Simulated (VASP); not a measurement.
# AlSbPt6: convergence with the number of MPI ranks and smearing, part 5 of 5

A convergence test on AlSbPt6: the number of MPI ranks and smearing. The series runs use r2SCAN, on a cell relaxed with PBE. The cell is invented: it takes the structure of a Materials Project entry for AlPt3 (space group 221 there), with some of its atoms replaced by other elements, volume scaled by an estimate. It may not be a known or stable phase.

VASP 6.6.1, plane waves and PAW; the level of theory is named at each step.

Still holding for the runs below: The k-mesh is coarse for a metal.

So far. Step 18 (Smearing: ISMEAR = 2, SIGMA = 0.5): Against the run before the energy at zero width moves by +0.62 meV an atom and the pressure by -0.06 GPa, after 14 cycles in 54 s. The entropy term T·S comes to 1.85 meV an atom in size.

### Step 19. Smearing: ISMEAR = -5

Level of this step: r2SCAN; plane waves and PAW (Pt, Sb, Al); invented cell (VASP).

The input, INCAR:

```
SYSTEM = AlSbPt6
PREC = Accurate
ENCUT = 400
EDIFF = 1E-06
NELM = 100
ISMEAR = -5
SIGMA = 0.05
LREAL = .FALSE.
ALGO = Normal
METAGGA = R2SCAN
LASPH = .TRUE.
NBANDS = 42
LORBIT = 11
LWAVE = .FALSE.
LCHARG = .FALSE.
KPAR = 8
ISIF = 2
```

The input, POSCAR:

```
AlSbPt6
1.0
    5.6679388831      0.0000000000      0.0000000000
    0.0000000000      5.6679388831      0.0000000000
    0.0000000000      0.0000000000      3.9913207926
Pt Sb Al
6 1 1
Direct
    0.7411068907      0.7411068907      0.5000000000
    0.2588931093      0.2588931093      0.5000000000
    0.0000000000      0.5000000000      0.0000000000
    0.5000000000      0.0000000000      0.0000000000
    0.7411068907      0.2588931093      0.5000000000
    0.2588931093      0.7411068907      0.5000000000
    0.0000000000      0.0000000000      0.0000000000
    0.5000000000      0.5000000000      0.0000000000
```

The input, KPOINTS:

```
Automatic mesh
0
Gamma
4 4 6
0 0 0
```

The projector-augmented-wave data sets are Pt, Sb and Al (PBE family, release 64).

Started as:

```console
mpirun -np 8 vasp_std
```

The program printed:

```text
[... set-up lines as in an earlier step ...]
 entering main loop
       N       E                     dE             d eps       ncg     rms          rms(c)
DAV:   1     0.423524335346E+02    0.42352E+02   -0.28699E+04  2024   0.125E+03
DAV:   2    -0.349142985506E+03   -0.39150E+03   -0.37281E+03  2272   0.286E+02
DAV:   3    -0.365169697658E+03   -0.16027E+02   -0.15613E+02  2366   0.541E+01
DAV:   4    -0.365466613010E+03   -0.29692E+00   -0.29627E+00  2296   0.772E+00
[...]
DAV:  14    -0.345074843166E+03   -0.95386E-05   -0.12804E-06  1214   0.725E-03    0.237E-03
DAV:  15    -0.345074841280E+03    0.18856E-05   -0.17258E-07  1138   0.225E-03    0.107E-03
DAV:  16    -0.345074841743E+03   -0.46222E-06   -0.42410E-08  1092   0.115E-03
   1 F= -.34507484E+03 E0= -.34507484E+03  d E =0.000000E+00
 -----------------------------------------------------------------------------
|                                                                             |
|           W    W    AA    RRRRR   N    N  II  N    N   GGGG   !!!           |
|           W    W   A  A   R    R  NN   N  II  NN   N  G    G  !!!           |
|           W    W  A    A  R    R  N N  N  II  N N  N  G       !!!           |
|           W WW W  AAAAAA  RRRRR   N  N N  II  N  N N  G  GGG   !            |
|           WW  WW  A    A  R   R   N   NN  II  N   NN  G    G                |
|           W    W  A    A  R    R  N    N  II  N    N   GGGG   !!!           |
|                                                                             |
|     Tetrahedron method does not include variations of the Fermi             |
|     occupations, so forces and stress will be inaccurate. We suggest        |
|     using a different smearing scheme ISMEAR = 1 or 2 for metals in         |
|     relaxations.                                                            |
|                                                                             |
 -----------------------------------------------------------------------------
```

Elapsed: 60 s, on 8 MPI ranks of AMD EPYC 7R43, shared host; peak memory 2 GiB.

From OUTCAR (step 19):

```text
  Total       -3.9187874     -3.9187874     -3.5481137      0.0000000      0.0000000      0.0000000
  in kB      -48.9660801    -48.9660801    -44.3344327      0.0000000      0.0000000      0.0000000
  external PRESSURE =     -47.4221976 kB  Pullay stress =       0.0000000 kB

 POSITION                                       TOTAL-FORCE (eV/Angst)
 -----------------------------------------------------------------------------------
      4.20055      4.20055      1.99566         0.050720      0.050720     -0.000000
      1.46739      1.46739      1.99566        -0.050720     -0.050720     -0.000000
      0.00000      2.83397      0.00000         0.000000      0.000000     -0.000000
      2.83397      0.00000      0.00000         0.000000      0.000000     -0.000000
      4.20055      1.46739      1.99566         0.050720     -0.050720     -0.000000
      1.46739      4.20055      1.99566        -0.050720      0.050720      0.000000
      0.00000      0.00000      0.00000         0.000000      0.000000     -0.000000
      2.83397      2.83397      0.00000         0.000000      0.000000     -0.000000
 -----------------------------------------------------------------------------------
    total drift:                                0.000000      0.000000      0.000000

  FREE ENERGIE OF THE ION-ELECTRON SYSTEM (eV)
  ---------------------------------------------------
  free  energy   TOTEN  =      -345.0748417427 eV

  energy  without entropy=     -345.0748417427  energy(sigma->0) =     -345.07484174

[... 2 parts as in an earlier step ...]

[... 1 further part left out ...]
[key lines of the parts left out:]
E-fermi :  10.9207
```

With tetrahedra the forces and stress of a metal are not exact derivatives of the energy.

Against the first of the series the energy at zero width moves by +0.38 meV an atom and the pressure by +0.07 GPa, after 16 cycles in 60 s.

### Step 20. The smearing series as a table

This step: convergence of r2SCAN results with the smearing; plane waves and PAW; invented cell (VASP 6.6.1).

Derived from the runs above.

One cell and one 4×4×6 mesh. Free energy against width, by row:

```
Gaussian width σ (eV)  free energy less that at the narrowest width (meV/atom)
                 0.01                                                        0
                 0.05                                                    -0.14
                  0.1                                                    -0.69
                  0.2                                                    -3.44
                  0.5                                                   -25.59
```

Differences are taken from the run with ISMEAR = 0, SIGMA = 0.01. Results of the series, by row:

```
                 setting     status  energy less the reference (meV/atom)  pressure (GPa)  largest force difference (meV/Å)  SCF cycles  wall time (s)
ISMEAR = 0, SIGMA = 0.01  converged                                     0           -4.81                                 0          14             53
ISMEAR = 0, SIGMA = 0.05  converged                              0.002349          -4.812                             0.843          14             53
 ISMEAR = 0, SIGMA = 0.1  converged                                0.1164           -4.81                             2.683          14             54
 ISMEAR = 0, SIGMA = 0.2  converged                                0.4022          -4.778                             2.157          14             54
 ISMEAR = 0, SIGMA = 0.5  converged                                 1.868          -4.436                             32.11          14             54
ISMEAR = 2, SIGMA = 0.01  converged                              0.005801           -4.81                                 0          14             53
ISMEAR = 2, SIGMA = 0.05  converged                              -0.02526          -4.809                             0.566          14             53
 ISMEAR = 2, SIGMA = 0.1  converged                               0.01122          -4.813                             0.258          14             54
 ISMEAR = 2, SIGMA = 0.2  converged                                0.1646          -4.817                             5.631          14             54
 ISMEAR = 2, SIGMA = 0.5  converged                                0.7874          -4.877                             1.483          14             54
             ISMEAR = -5  converged                                 0.376          -4.742                              1.83          16             60
```

### Step 21. Results

- wall time from fewest to most ranks: 5.2 min to 53 s
- spread of the pressure over the smearing: 0.441 GPa
- spread of the energy over the smearing: 1.89 meV/atom

On 8 ranks the run uses the cores at 73 % of the efficiency of 1. The usual rule keeps the entropy term T·S under 1 meV an atom, which holds up to a width of 0.05 eV for Gaussian and 0.2 eV for second-order Methfessel-Paxton. That rule is made for Methfessel-Paxton; with the other schemes the zero-width estimate is the energy to use. Farthest in energy from the narrowest smearing lies ISMEAR = 0, SIGMA = 0.5 (+1.9 meV an atom, +0.37 GPa, 32.1 meV/Å in forces). On a fixed mesh a narrow width is not the exact answer for a metal: it samples the Fermi surface more noisily. Going from 1 ranks to 8 ranks shortens the run by a factor of 5.8; on a shared host such times are rough.

[Lines on the potential files, build, host, timing and source positions are cut from VASP's logs without a mark.]

[Logs are printed without paths, hosts, clocks, repeated set-up lines and the standing remarks that a program may print on its own settings, such as how far it seeks lower states.]

[Hosts, paths, dates, database ids (printed as entryN), source tags and the programs' standing remarks are cut or masked in the printed files.]

[A measured line is paired with the nearest computed mode of its activity, which favours agreement.]

[In band tables of VASP the shares of atoms and orbitals are scaled to a sum of 1 inside the atoms' spheres.]
